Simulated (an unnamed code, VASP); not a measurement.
# Cross-check of GaCuSe2 between VASP and the unnamed code, part 2 of 2

Wanted: the spread between two codes on one cell, functional and k mesh. The cell is taken from a series of runs on this material, whose earlier steps may have relaxed, scaled, displaced or heated it; both programs get it as it stands.

VASP 6.6.1 and the unnamed code.

So far: The structure; VASP: single point, PBE, spin-orbit coupling.

## Step 3: unnamed code: single point, PBE, spin-orbit coupling

Level of this step: the unnamed code beside VASP: Kohn-Sham DFT, plane waves, PBE, spin-orbit coupling (unnamed code).

The unnamed code runs on its PAW fully relativistic soft_1 files.

The same cell, functional, mesh and smearing now go to the unnamed code, which takes its cutoff from its data sets.

File input.yaml:

```yaml
crystal:
  lattice:
    - [-2.80955, 2.80955, 5.513]
    - [2.80955, -2.80955, 5.513]
    - [2.80955, 2.80955, -5.513]
  atoms:
    - { symbol: Ga, position: [0.5, 0.5, 0.0] }
    - { symbol: Ga, position: [0.25, 0.75, 0.5] }
    - { symbol: Cu, position: [0.0, 0.0, 0.0] }
    - { symbol: Cu, position: [0.75, 0.25, 0.5] }
    - { symbol: Se, position: [0.375, 0.37562, 0.50062] }
    - { symbol: Se, position: [0.62438, 0.125, 0.99938] }
    - { symbol: Se, position: [0.875, 0.87438, 0.49938] }
    - { symbol: Se, position: [0.12562, 0.625, 0.00062] }
kpoints:
  mp_grid: { grid: [6, 6, 6] }
  band_path:
    path:
      - [0.0, 0.0, 0.0]
      - [0.0, 0.0, 0.5]
      - [0.25, 0.25, 0.25]
      - [0.0, 0.5, 0.0]
      - [0.5, 0.5, -0.5]
      - [0.31492883, 0.68507117, -0.31492883]
      - [-0.31492883, 0.31492883, 0.31492883]
      - [-0.12985765, 0.12985765, 0.5]
    npoints: 1
hamiltonian:
  xc: pbe
  pseudopotentials: { kind: paw_fr, paw: { folder: soft_1 } }
scf:
  occupations: { method: fermi_dirac, width: 0.02 }
  n_extra_bands: 12
magnetization:
  noncollinear: true
  spin_orbit: true
output:
  eigenvalues: true
  forces: true
  stress: true
```

Started as:

```bash
$ dft run input.yaml --threads 3 --pin off --max-ram 92160MiB --backend cuda --events-out ev --progress --plain --runs-dir out --devices 1 --max-vram 13GiB
```

Numbers of over 12 decimals in the logs are rounded to 6 here.

The log of the run:

```text
scf.n_extra_bands = 12 over 128 filled bands (N_el = 128.0): the run solves 140 bands
GPUs: using 1 of 1 available (devices: 1).
Engine: dft, x86_64-unknown-linux-gnu
Pseudopotentials: kind: paw_fr
Pseudopotential: Ga, paw, valence charge 13, recommended cutoff 420 eV (normal), soft_1/Ga.paw
Pseudopotential: Cu, paw, valence charge 19, recommended cutoff 420 eV (normal), soft_1/Cu.paw
Pseudopotential: Se, paw, valence charge 16, recommended cutoff 420 eV (normal), soft_1/Se.paw
Functional definition: PBE
  parameter kappa = 0.804
  parameter beta = 0.066725
  exchange = pbe_x(kappa = kappa, mu = beta*pi^2/3)
  correlation = pbe_c(beta = beta)
non-collinear run that drives no moment, with spin-orbit: no starting moment large enough to seed its density (crystal.atoms[].spin), no starting occupations that ask for one, no magnetisation constraint and no magnetic field, so the semilocal B_xc is pinned to zero
device memory: the entry about to start is reckoned to put 7.7 GiB on a device that reports 39.0 GiB free (of which the cap on the GPU budget leaves the run 13.0 GiB)
GPU FFT provider: cuFFT
GPU libraries: cuBLAS 13.8.2, cuFFT 12.4.0, cuSOLVER 12.3.4
Crystal: 8 atoms, lattice volume = 174.069 Å³
Basis set: ecut = 420 eV, 3451 PW (Γ), exchange–correlation on 96×96×96 points (8 copies of the dense FFT grid, shifted against one another)
Bands: 140, of which v1, the nominal top of the filled ones, is band 128 counted from 1 (127 counted from 0)
Symmetry: 8 space group operations + 8 with time reversal
Magnetic group: BNS 122.334 (UNI 994), of the structure as read, at distance tolerance 5.6e-5 Å
k-points: 30 of 216 (time reversal used)
Projection manifold: j_resolved (fully-relativistic pseudo-atomic orbitals)
Non-local potential: Ga, projectors of the file, resolved by j, l = 0: 2, l = 1: 4, l = 2: 6, l = 3: 2
Non-local potential: Cu, projectors of the file, resolved by j, l = 0: 3, l = 1: 4, l = 2: 6, l = 3: 2
Non-local potential: Se, projectors of the file, resolved by j, l = 0: 2, l = 1: 4, l = 2: 6, l = 3: 2
PAW form: soft (Blöchl's): semilocal exchange-correlation on the pseudo side does not see the compensation charge
PAW one-centre angular grid: Ga, 590 points (default); XC on 64 Gauss nodes
PAW one-centre angular grid: Cu, 590 points (default); XC on 64 Gauss nodes
PAW one-centre angular grid: Se, 590 points (default); XC on 96 Gauss nodes
Initial density: superposition of atomic densities (chi_scale 0.1, normalization cell, long waves kept (reshape's long-wave potential 0.00 eV rms))
Initial wavefunctions: pseudopotential atomic-orbital guess
GPU buffer pool allocated for 110592 grid points (all kernels)
GPU transforms: local potential and band sums: pruned to the plane-wave sphere, on 45×45×45
Functional: x = pbe(κ = 0.804, μ = 0.219515), c = pbe(β = 0.066725)
SCF iter   1: F=—  HF=-42699.174920 eV  |F-HF|=—  |Δ(HF+E_count)|=         —  Δρ=5.71e-2  dr2=4.13e0  dr2_m=0.00e0 (ungated)  ethr=3.10e-3  |M|=0.00e0 ∫|m|=0.00e0 μB  |m|>n=0.0e0 m-floor=0.0e0 τ_xc=0.0e0  β_m=0.30  ⟨swp⟩=6.3  Hψ=19015  notcnv=0
preconditioner: auto → Resta (q_TF=auto, 2.592 Å⁻¹)  ε∞=5.4  [insulator: Δε(μ)=0.494 eV  Ē_g=11.405 eV  σ=0.020 eV  W_gap=1.00  n_scr=60 (ndim 8)  ℏωp=23.9 eV  f_vac=0.054  D(μ)=0.00/eV (n_scr^D=0)  ε∞_Penn≈5.4]
spin=Noncollinear: Resta preconditioning applied to the charge; magnetization (m_x, m_y, m_z) channels mix plain (no charge-response kernel on spin).
SCF iter   2: F=—  HF=-42698.426315 eV  |F-HF|=—  |Δ(HF+E_count)|=   7.49e-1  Δρ=3.41e-2  dr2=1.32e0  dr2_m=0.00e0 (ungated)  ethr=3.10e-3  |M|=0.00e0 ∫|m|=0.00e0 μB  |m|>n=0.0e0 m-floor=0.0e0 τ_xc=0.0e0  β_m=0.41  ⟨swp⟩=2.0  Hψ=5898  notcnv=0  defer=192
SCF iter   3: F=—  HF=-42698.155801 eV  |F-HF|=—  |Δ(HF+E_count)|=   2.71e-1  Δρ=1.91e-2  dr2=5.07e-1  dr2_m=0.00e0 (ungated)  ethr=1.03e-3  |M|=0.00e0 ∫|m|=0.00e0 μB  |m|>n=0.0e0 m-floor=0.0e0 τ_xc=0.0e0  β_m=0.48  ⟨swp⟩=2.0  Hψ=6050  notcnv=0  defer=192
SCF iter   4: F=—  HF=-42698.051679 eV  |F-HF|=—  |Δ(HF+E_count)|=   1.04e-1  Δρ=1.16e-2  dr2=1.47e-1  dr2_m=0.00e0 (ungated)  ethr=3.96e-4  |M|=0.00e0 ∫|m|=0.00e0 μB  |m|>n=0.0e0 m-floor=0.0e0 τ_xc=0.0e0  β_m=0.66  ⟨swp⟩=2.8  Hψ=5701  notcnv=0  defer=192
SCF iter   5: F=—  HF=-42698.055121 eV  |F-HF|=—  |Δ(HF+E_count)|=   3.44e-3  Δρ=3.15e-3  dr2=1.40e-2  dr2_m=0.00e0 (ungated)  ethr=1.15e-4  |M|=0.00e0 ∫|m|=0.00e0 μB  |m|>n=0.0e0 m-floor=0.0e0 τ_xc=0.0e0  β_m=0.60  ⟨swp⟩=2.0  Hψ=7456  notcnv=0  defer=194
SCF iter   6: F=—  HF=-42698.049238 eV  |F-HF|=—  |Δ(HF+E_count)|=   5.88e-3  Δρ=2.20e-3  dr2=7.47e-3  dr2_m=0.00e0 (ungated)  ethr=1.09e-5  |M|=0.00e0 ∫|m|=0.00e0 μB  |m|>n=0.0e0 m-floor=0.0e0 τ_xc=0.0e0  β_m=0.80  ⟨swp⟩=2.0  Hψ=6332  notcnv=0  defer=194
[...]
SCF iter  10: F=—  HF=-42698.050666 eV  |F-HF|=—  |Δ(HF+E_count)|=   1.35e-3  Δρ=2.95e-5  dr2=1.07e-6  dr2_m=0.00e0 (ungated)  ethr=6.07e-9  |M|=0.00e0 ∫|m|=0.00e0 μB  |m|>n=0.0e0 m-floor=0.0e0 τ_xc=0.0e0  β_m=0.96  ⟨swp⟩=2.0  Hψ=5872  notcnv=0  defer=194
SCF iter  11: F=—  HF=-42698.050666 eV  |F-HF|=—  |Δ(HF+E_count)|=   5.95e-7  Δρ=9.26e-6  dr2=9.86e-8  dr2_m=0.00e0 (ungated)  ethr=7.81e-11  |M|=0.00e0 ∫|m|=0.00e0 μB  |m|>n=0.0e0 m-floor=0.0e0 τ_xc=0.0e0  β_m=0.83  ⟨swp⟩=8.6  Hψ=22503  notcnv=0
SCF iter  12: F=-42698.050666 eV  HF=-42698.050666 eV  |F-HF|=1.33e-8  |Δ(HF+E_count)|=   5.22e-9  Δρ=4.89e-6  dr2=2.53e-8  dr2_m=0.00e0 (ungated)  ethr=7.70e-11  |M|=0.00e0 ∫|m|=0.00e0 μB  |m|>n=0.0e0 m-floor=0.0e0 τ_xc=0.0e0  ⟨swp⟩=4.0  Hψ=15300  notcnv=0
SCF 1 converged in 12 iterations: F = -42698.050666 eV  dr2 = 2.53e-8
  greatest PAW one-centre occupation: 1.000 electrons in one spin orbital (limit 2), on the Cu atom at site 3 (counted from 0), in its partial waves of l = 0
device memory: the entry about to start is reckoned to put 4.5 GiB on a device that reports 31.6 GiB free (of which the cap on the GPU budget leaves the run 13.0 GiB)
NSCF: frozen V_eff on 8 k-points
SCF converged after 12 iterations
Magnetization: |M| = 0.0000 μB,  M = (+0.0000, +0.0000, +0.0000) μB
Absolute magnetization: 0.0000 μB (∫|m|)
  site 0: m = (+0.0000, +0.0000, +0.0000) μB, |m| = 0.0000 μB  (R = 1.00 Å)
  site 1: m = (+0.0000, +0.0000, +0.0000) μB, |m| = 0.0000 μB  (R = 1.00 Å)
  site 2: m = (+0.0000, +0.0000, +0.0000) μB, |m| = 0.0000 μB  (R = 1.00 Å)
  site 3: m = (+0.0000, +0.0000, +0.0000) μB, |m| = 0.0000 μB  (R = 1.00 Å)
  site 4: m = (+0.0000, +0.0000, +0.0000) μB, |m| = 0.0000 μB  (R = 1.00 Å)
  site 5: m = (+0.0000, +0.0000, +0.0000) μB, |m| = 0.0000 μB  (R = 1.00 Å)
  site 6: m = (+0.0000, +0.0000, +0.0000) μB, |m| = 0.0000 μB  (R = 1.00 Å)
  site 7: m = (+0.0000, +0.0000, +0.0000) μB, |m| = 0.0000 μB  (R = 1.00 Å)
Free energy (F): -42698.050666 eV
Harris-Foulkes:  -42698.050666 eV  (|F-HF|=1.33e-8)
Internal energy: -42698.050652 eV  (E = F + TS)
E sigma→0 (E₀):  -42698.050659 eV
Entropy (-TS):   -0.000015 eV (-0.002 meV/atom)
Fermi energy:    8.671843 eV
--- Per-component energies (eV) ---
  E_band       = -2654.503004
  E_kinetic    = 1189.747197
  E_local      = -25672.794278  (includes V_loc(G=0)·N_el)
  E_nonlocal   = 195.648232
  E_hartree    = 12677.391721
  E_xc         = -603.472152
  E_vxc        = -649.632167  (∫ρ·V_xc dr)
  E_paw        = -16148.466251  (= ΣΔE_a)
  E_vpaw       = -3072.277229  (= ΣTr[D̂ρ^β])
  E_aug_tail   = 0.000061  (compensation charges beyond the density's cutoff)
  E_ewald      = -14336.105182
  E_smearing   = -0.000015  (= −TS)
  E_closure    = 0.000000  (closes the sum)
  Σ components = -42698.050666   (vs F -42698.050666, Δ=0.00e0)
--- Forces (eV/Å), atoms counted from 1 ---
  atom   1  Ga     0.00000000     0.00000000     0.00000000
  atom   2  Ga     0.00000000     0.00000000     0.00000000
  atom   3  Cu     0.00000000    -0.00000000    -0.00000000
  atom   4  Cu     0.00000000     0.00000000    -0.00000000
  atom   5  Se    -0.39462477    -0.00000000    -0.00000000
  atom   6  Se    -0.00000000     0.39462477    -0.00000000
  atom   7  Se     0.39462477     0.00000000     0.00000000
  atom   8  Se    -0.00000000    -0.39462477     0.00000000
  max |Σ_I F_I| component: 5.75e-17 eV/Å
--- Stress (GPa, compression-positive) ---
        2.800279      -0.000000       0.000000
       -0.000000       2.800279       0.000000
        0.000000      -0.000000       2.977778
  P = ⅓ Tr σ = 2.8594 GPa (28.594 kbar)
--- Band table (eV; the first three rows and the last of 30) ---
  k-point 0: bands = [... 124 lower, 8.4699, 8.4699, 8.5708, 8.5708, 8.7726, 8.7726, 10.4448, 10.4448, ... 8 higher]
  k-point 1: bands = [... 124 lower, 8.1561, 8.1941, 8.3416, 8.3576, 9.8670, 9.9062, 10.7223, 10.7230, ... 8 higher]
  k-point 2: bands = [... 124 lower, 7.8522, 7.8700, 8.1509, 8.1783, 10.2409, 10.3212, 10.5085, 10.5379, ... 8 higher]
  k-point 29: bands = [... 124 lower, 7.6396, 7.6396, 7.6396, 7.6396, 10.4144, 10.4144, 10.4144, 10.4144, ... 8 higher]
```

Wall time 19 s (1 × NVIDIA H100 80GB HBM3 (shared by up to 6 runs) with 3 threads of AMD EPYC 7R13 (Zen 3), shared host); peak memory 1.2 GiB.

## Step 4: Comparison

Known differences besides the potentials themselves: spin-orbit coupling enters by fully relativistic files in the unnamed code and inside the spheres in VASP; the data sets hold 128 valence electrons in the unnamed code (on its PAW fully relativistic soft_1 files) and 72 in VASP; the cutoff is 420 eV in the unnamed code and 600 eV in VASP. Total energies have different zeros and are not compared.

The two programs side by side:

| quantity | unnamed code | VASP | difference |
| --- | --- | --- | --- |
| pressure (GPa) | 2.86 | 3.02 | -0.16 |
| gap on the k mesh (eV) | 0.202 | 0.220 | -0.018 |

Forces (eV/Å; atoms numbered as in POSCAR):

| atom | unnamed code x, y, z | VASP x, y, z |
| --- | --- | --- |
| Ga1 | 0.000, 0.000, 0.000 | 0.000, 0.000, 0.000 |
| Ga2 | 0.000, 0.000, 0.000 | 0.000, 0.000, 0.000 |
| Cu3 | 0.000, 0.000, 0.000 | 0.000, 0.000, 0.000 |
| Cu4 | 0.000, 0.000, 0.000 | 0.000, 0.000, 0.000 |
| Se5 | -0.395, 0.000, 0.000 | -0.382, 0.000, 0.000 |
| Se6 | 0.000, 0.395, 0.000 | 0.000, 0.382, 0.000 |
| Se7 | 0.395, 0.000, 0.000 | 0.382, 0.000, 0.000 |
| Se8 | 0.000, -0.395, 0.000 | 0.000, -0.382, 0.000 |

The forces differ by 5.2 meV/Å r.m.s., which is 3.3 % of the r.m.s. force of 0.156 eV/Å (both taken over all components). A gap on the mesh is an upper bound, since the band edges may lie between its points.

## Step 5: Summary of results

```json
{
 "r.m.s. force difference (single point, PBE, spin-orbit coupling)": "5.2 meV/Å"
}
```

What this shows: The r.m.s. force difference is 5.2 meV/Å (single point, PBE, spin-orbit coupling), within the 12 meV/Å picked in this series as the mark of a large difference. The data sets hold unlike numbers of valence electrons (128 in the unnamed code and 72 in VASP), so part of the differences may come from the potentials. Such differences can come from data sets, numerical settings and the points named under the comparisons, not from the functional's error against experiment.

[Lines on the potential files, build, host, timing and source positions are cut from VASP's logs without a mark.]

[Logs are printed without paths, hosts, clocks, repeated set-up lines and the standing remarks that a program may print on its own settings, such as how far it seeks lower states.]

[Hosts, paths, dates, database ids (printed as entryN), source tags and the programs' standing remarks are cut or masked in the printed files.]

[VASP runs that did not converge can be left out without a line of their own.]
